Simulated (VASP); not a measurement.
# MnNi3 (Pm-3m) in VASP: further runs, part 2 of 2

VASP 6.6.1. The steps go on from the part before.

## 3. Single point, PBEsol, collinear spin, ferromagnetic start (volume scaled by 1.03)

INCAR

```
PREC     = Accurate       # precision mode
ENCUT    = 520            # plane-wave cutoff, eV
EDIFF    = 1E-6           # SCF threshold, eV
ISMEAR   = 0              # smearing method
SIGMA    = 0.1            # smearing width, eV
LREAL    = False          # projectors in reciprocal space
LASPH    = True           # aspherical terms in the spheres
NELM     = 150            # most SCF steps
ALGO     = Fast           # electronic algorithm
ISIF     = 2              # what is computed and relaxed
LWAVE    = False          # write WAVECAR
LCHARG   = False          # write CHGCAR
ISPIN    = 2              # spin polarisation
MAGMOM   = 3.27 0.59 0.59 0.59 # initial moments
LORBIT   = 11             # projections on sites
LMAXMIX  = 4              # l up to which the mixer works
GGA      = PS             # functional
NBANDS   = 34             # bands
```

KPOINTS

```
regular mesh
0
Gamma
  12 12 12
```

POSCAR

```
MnNi3
1.0
    3.5391579778      0.0000000000      0.0000000000
    0.0000000000      3.5391579778      0.0000000000
    0.0000000000      0.0000000000      3.5391579778
Mn Ni
1 3
Direct
    0.0000000000      0.0000000000      0.0000000000
    0.0000000000      0.5000000000      0.5000000000
    0.5000000000      0.0000000000      0.5000000000
    0.5000000000      0.5000000000      0.0000000000
```

Potentials or basis: VASP PAW PBE potentials, release 64 (Mn_pv, Ni).

Started as:

```
$ cat potpaw_PBE.64/Mn_pv/POTCAR potpaw_PBE.64/Ni/POTCAR > POTCAR
$ mpirun -np 1 vasp_std > vasp.out
```

OUTCAR:

```text
PREC = Accurate
   ENCUT = 520
   EDIFF = 1E-6
   ISMEAR = 0
   LREAL = False
   LASPH = True
   NELM = 150
   ISIF = 2
   ISPIN = 2
   LORBIT = 11
   GGA = PS

 ion  position               nearest neighbor table
   1  0.000  0.000  0.000-   2 2.50   3 2.50   4 2.50   2 2.50   3 2.50   2 2.50   4 2.50   2 2.50
                             3 2.50   4 2.50   3 2.50   4 2.50
   2  0.000  0.500  0.500-   1 2.50   3 2.50   4 2.50   1 2.50   4 2.50   1 2.50   3 2.50   1 2.50
                             3 2.50   4 2.50   4 2.50   3 2.50
   3  0.500  0.000  0.500-   1 2.50   2 2.50   4 2.50   1 2.50   4 2.50   2 2.50   4 2.50   4 2.50
                             1 2.50   2 2.50   1 2.50   2 2.50
   4  0.500  0.500  0.000-   1 2.50   2 2.50   3 2.50   2 2.50   3 2.50   1 2.50   3 2.50   3 2.50
                             1 2.50   2 2.50   2 2.50   1 2.50

  LATTYP: Found a simple cubic cell.
 ALAT       =     3.5391579778

  Lattice vectors:

 A1 = (   3.5391579778,   0.0000000000,   0.0000000000)
 A2 = (   0.0000000000,   3.5391579778,   0.0000000000)
 A3 = (   0.0000000000,   0.0000000000,   3.5391579778)

Analysis of symmetry for initial positions (statically):
=====================================================================
 Subroutine PRICEL returns:
 Original cell was already a primitive cell.

 Routine SETGRP: Setting up the symmetry group for a
 simple cubic supercell.

 Subroutine GETGRP returns: Found 48 space group operations
 (whereof 48 operations were pure point group operations)
 out of a pool of 48 trial point group operations.

The static configuration has the point symmetry O_h .

Analysis of symmetry for dynamics (positions and initial velocities):
=====================================================================
 Subroutine PRICEL returns:
 Original cell was already a primitive cell.

 Routine SETGRP: Setting up the symmetry group for a
 simple cubic supercell.

 Subroutine GETGRP returns: Found 48 space group operations
 (whereof 48 operations were pure point group operations)
 out of a pool of 48 trial point group operations.

The dynamic configuration has the point symmetry O_h .

Analysis of structural, dynamic, and magnetic symmetry:
=====================================================================
 Subroutine PRICEL returns:
 Original cell was already a primitive cell.

 Routine SETGRP: Setting up the symmetry group for a
 simple cubic supercell.

 Subroutine GETGRP returns: Found 48 space group operations
 (whereof 48 operations were pure point group operations)
 out of a pool of 48 trial point group operations.

The overall configuration has the point symmetry O_h .

 Subroutine INISYM returns: Found 48 space group operations
 (whereof 48 operations are pure point group operations),
 and found     1 'primitive' translations

----------------------------------------------------------------------------------------

                                     Primitive cell

  volume of cell :      44.3302

  direct lattice vectors                    reciprocal lattice vectors
     3.539157978  0.000000000  0.000000000     0.282553084  0.000000000  0.000000000
     0.000000000  3.539157978  0.000000000     0.000000000  0.282553084  0.000000000
     0.000000000  0.000000000  3.539157978     0.000000000  0.000000000  0.282553084

  length of vectors
[... 88 lines left out ...]
   EDIFFG = 0.1E-04   stopping-criterion for IOM
   NSW    =      0    number of steps for IOM
   IBRION =     -1    ionic relax: 0-MD 1-quasi-New 2-CG
   NFREE  =      0    steps in history (QN), initial steepest desc. (CG)
   ISIF   =      2    stress and relaxation
   ISYM   =      2    0-nonsym 1-usesym 2-fastsym
   POTIM  = 0.5000    time-step for ionic-motion
   TEBEG  =    0.0;   TEEND  =   0.0 temperature during run
   PSTRESS=    0.0 pullay stress
   NELECT =      43.0000    total number of electrons
   NUPDOWN=      -1.0000    fix difference up-down
   EMIN   =  10.00;   EMAX   =-10.00  energy-range for DOS
   EFERMI =   0.00;   METHOD = LEGACY
   ISMEAR =     0;   SIGMA  =   0.10  broadening in eV -4-tet -1-fermi 0-gaus
   EFERMI_NEDOS =   21; number of points for ismear=-14 and -15
   IALGO  =     68    algorithm
   IMIX   =      4    mixing-type and parameters
     AMIX     =   0.40;   BMIX     =  1.00
     AMIX_MAG =   1.60;   BMIX_MAG =  1.00
  volume/ion in A,a.u.               =      11.08        74.79
  Fermi-wavevector in a.u.,A,eV,Ry     =   1.620557  3.062409 35.731697  2.626206
  Thomas-Fermi vector in A             =   2.714476
   LORBIT       =     11    0 simple, 1 ext, 2 COOP (PROOUT), +10 PAW based schemes
   GGA     = PS    functional components
   LHFCALC =     F    Hartree Fock is set to
   AEXX    =    0.0000 exact exchange contribution
   IVDW    =     0    specifies the selected vdW correction
   LEPSILON=     F    determine dielectric tensor
   LRPA    =     F    only Hartree local field effects (RPA)
 spin polarized calculation
 RMM-DIIS sequential band-by-band and
 Gauss-broadening in eV      SIGMA  =   0.10
  energy-cutoff  :      520.00
  volume of cell :       44.33
 maximum number of plane-waves:      1222
 NGX is ok and might be reduce to    28
   NGX = 13   NGY = 13   NGZ = 13

 number of electron      43.0000009 magnetization       4.7109875

 Free energy of the ion-electron system (eV)
  ---------------------------------------------------
  ext. energy  EPLUGINS =         0.00000000
  ---------------------------------------------------
  free energy    TOTEN  =       -28.43595948 eV

  energy without entropy =      -28.41636056  energy(sigma->0) =      -28.42616002

 E-fermi :   9.2129     XC(G=0): -13.4726

 val. band max:        9.2055227860   @ k =   0.5000   0.4167   0.4167
 cond. band min:       9.2187514570   @ k =   0.2500   0.1667   0.0000
 fundamental gap:      0.0132286709
 Fermi energy:         9.2129015825

 spin component 1

 k-point     1 :       0.0000    0.0000    0.0000
  band No.  band energies     occupation
      1     -39.8944      1.00000
      2     -39.8944      1.00000
      3     -39.8944      1.00000
      4       0.3360      1.00000
      5       4.2837      1.00000
      6       4.2837      1.00000
[... 853 lines left out ...]
     32      22.2799      0.00000
     33      23.2907      0.00000

 [... further k-points ...]

 spin component 2

 k-point     1 :       0.0000    0.0000    0.0000
  band No.  band energies     occupation
      1     -36.5557      1.00000
      2     -36.5557      1.00000
      3     -36.5557      1.00000
      4       0.4916      1.00000
      5       5.1395      1.00000
      6       5.1718      1.00000
[... 853 lines left out ...]
     32      22.7485      0.00000
     33      23.7393      0.00000

 [... further k-points ...]

 [bands above 33 left out]

------------------------ aborting loop because EDIFF is reached ----------------------------------------

  FORCE on cell =-STRESS in cart. coord.  units (eV):
  Direction    XX          YY          ZZ          XY          YZ          ZX
  --------------------------------------------------------------------------------------
  -------------------------------------------------------------------------------------
  Total       -1.4862310     -1.4862310     -1.4862310      0.0000000     -0.0000000      0.0000000
  in kB      -53.7151826    -53.7151826    -53.7151826      0.0000000     -0.0000000      0.0000000
  external PRESSURE =     -53.7151826 kB  Pullay stress =       0.0000000 kB

 VOLUME and BASIS-vectors are now :
 -----------------------------------------------------------------------------
  energy-cutoff  :      520.00
  volume of cell :       44.33
      direct lattice vectors                 reciprocal lattice vectors
     3.539157978  0.000000000  0.000000000     0.282553084  0.000000000  0.000000000
     0.000000000  3.539157978  0.000000000     0.000000000  0.282553084  0.000000000
     0.000000000  0.000000000  3.539157978     0.000000000  0.000000000  0.282553084

 POSITION                                       TOTAL-FORCE (eV/Angst)
 -----------------------------------------------------------------------------------
      0.00000      0.00000      0.00000         0.000000      0.000000      0.000000
      0.00000      1.76958      1.76958         0.000000      0.000000      0.000000
      1.76958      0.00000      1.76958         0.000000      0.000000      0.000000
      1.76958      1.76958      0.00000         0.000000      0.000000      0.000000
 -----------------------------------------------------------------------------------
    total drift:                                0.000000      0.000000      0.000000

  FREE ENERGIE OF THE ION-ELECTRON SYSTEM (eV)
  ---------------------------------------------------
  free  energy   TOTEN  =       -28.4359594770 eV

  energy  without entropy=      -28.4163605629  energy(sigma->0) =      -28.42616002

 total charge

# of ion       s       p       d       tot
------------------------------------------
    1        0.370   6.310   5.029  11.709
    2        0.517   0.526   8.328   9.371
    3        0.517   0.526   8.328   9.371
    4        0.517   0.526   8.328   9.371
--------------------------------------------------
tot          1.921   7.889  30.012  39.822

 magnetization (x)

# of ion       s       p       d       tot
------------------------------------------
    1        0.013   0.017   3.119   3.149
    2       -0.019  -0.031   0.558   0.508
    3       -0.019  -0.031   0.558   0.508
    4       -0.019  -0.031   0.558   0.508
--------------------------------------------------
tot         -0.045  -0.075   4.792   4.673
```

It took 6.9 min on 1 thread of Oxide Virtual Turin-like, shared host; peak memory 0.26 GiB.

Results:

- Free energy: -28.4360 eV
- Pressure: -5.4 GPa
- Net moment: 4.71 μB per cell
- Site moments: Mn +3.15; Ni +0.51 μB
- Valence electrons inside the program's atomic spheres: Mn 11.71; Ni 9.37

Caveat: the PAW data sets were made with another functional, which shifts forces and pressure a little.

## 4. Single point, PBEsol, collinear spin, ferromagnetic start (volume scaled by 1.06)

INCAR

```
ALGO     = Normal         # electronic algorithm
EDIFF    = 1E-7           # SCF threshold, eV
ENCUT    = 520            # plane-wave cutoff, eV
GGA      = PS             # functional
ISIF     = 2              # what is computed and relaxed
ISMEAR   = 0              # smearing method
ISPIN    = 2              # spin polarisation
LASPH    = T              # aspherical terms in the spheres
LCHARG   = T              # write CHGCAR
LELF     = T              # ELF
LMAXMIX  = 4              # l up to which the mixer works
LORBIT   = 11             # projections on sites
LREAL    = F              # projectors in reciprocal space
LVHAR    = T            
LWAVE    = F              # write WAVECAR
MAGMOM   = 3.27 0.59 0.59 0.59 # initial moments
NBANDS   = 34             # bands
NELM     = 150            # most SCF steps
PREC     = Accurate       # precision mode
SIGMA    = 0.1            # smearing width, eV
```

KPOINTS

```
k-points
0
Gamma
  12 12 12
```

POSCAR

```
MnNi3
1.0
    3.5731904307      0.0000000000      0.0000000000
    0.0000000000      3.5731904307      0.0000000000
    0.0000000000      0.0000000000      3.5731904307
Mn Ni
1 3
Direct
    0.0000000000      0.0000000000      0.0000000000
    0.0000000000      0.5000000000      0.5000000000
    0.5000000000      0.0000000000      0.5000000000
    0.5000000000      0.5000000000      0.0000000000
```

Started as:

```
$ cat potpaw_PBE.64/Mn_pv/POTCAR potpaw_PBE.64/Ni/POTCAR > POTCAR
$ mpirun -np 1 vasp_std > vasp.out
```

Wall time 6.8 min (1 thread of Oxide Virtual Turin-like, shared host); peak memory 0.27 GiB.

Results (log left out):

```
Free energy                                           : -28.3735 eV
Pressure                                              : -10.0 GPa
Net moment                                            : 4.83 μB per cell
Site moments                                          : Mn +3.23; Ni +0.52 μB
Valence electrons inside the program's atomic spheres : Mn 11.67; Ni 9.32
```

Levels at points of the mesh, in eV from the Fermi level:
Spin up:
| k point | band 21 | band 22 | band 23 | band 24 | band 25 | band 26 | band 27 | band 28 |
| --- | --- | --- | --- | --- | --- | --- | --- | --- |
| (0.00, 0.00, 0.00) | -0.20 | 0.14 | 0.14 | 0.14 | 2.46 | 2.46 | 2.46 | 9.13 |
| (0.50, 0.00, 0.00) | -0.99 | -0.75 | -0.65 | -0.40 | 0.14 | 7.70 | 7.70 | 7.79 |
| (0.50, 0.50, 0.00) | -1.13 | -1.01 | -1.01 | 0.94 | 0.94 | 1.49 | 1.60 | 11.07 |
| (0.50, 0.50, 0.50) | -0.21 | -0.18 | -0.18 | -0.18 | -0.17 | -0.17 | -0.17 | 5.75 |
Spin down:
| k point | band 15 | band 16 | band 17 | band 18 | band 19 | band 20 | band 21 | band 22 | band 23 | band 24 |
| --- | --- | --- | --- | --- | --- | --- | --- | --- | --- | --- |
| (0.00, 0.00, 0.00) | -0.39 | 0.16 | 0.41 | 0.41 | 0.41 | 1.93 | 1.93 | 2.45 | 2.45 | 2.45 |
| (0.50, 0.00, 0.00) | -1.01 | -0.81 | -0.81 | -0.68 | -0.25 | 0.41 | 0.89 | 0.89 | 1.50 | 1.81 |
| (0.50, 0.50, 0.00) | -1.13 | -1.03 | -1.03 | -1.00 | -0.71 | -0.50 | 1.26 | 1.26 | 1.57 | 1.57 |
| (0.50, 0.50, 0.50) | -1.11 | -0.29 | 0.00 | 0.00 | 0.00 | 0.21 | 0.21 | 0.21 | 1.60 | 1.60 |

Caveat: the PAW data sets were made with another functional, which shifts forces and pressure a little.

## 5. The runs side by side

| cell | gap on the mesh (eV) | pressure (GPa) | moment (μB) |
| --- | --- | --- | --- |
| a = 3.618 Å, 4 atoms | none | -15.1 | 4.98 |
| a = 3.539 Å, 4 atoms | none | -5.4 | 4.71 |
| a = 3.573 Å, 4 atoms | none | -10.0 | 4.83 |

Alike in all rows: task single point; level PBEsol; potentials or basis VASP PAW PBE potentials, release 64 (Mn_pv, Ni); spin collinear, ferromagnetic start; k mesh 12 × 12 × 12; cutoff (eV) 520; smearing gaussian 0.1 eV.

Caveats: the PAW data sets were made with another functional, which shifts forces and pressure a little.

Absolute energies hang on the potentials; compare differences alone.
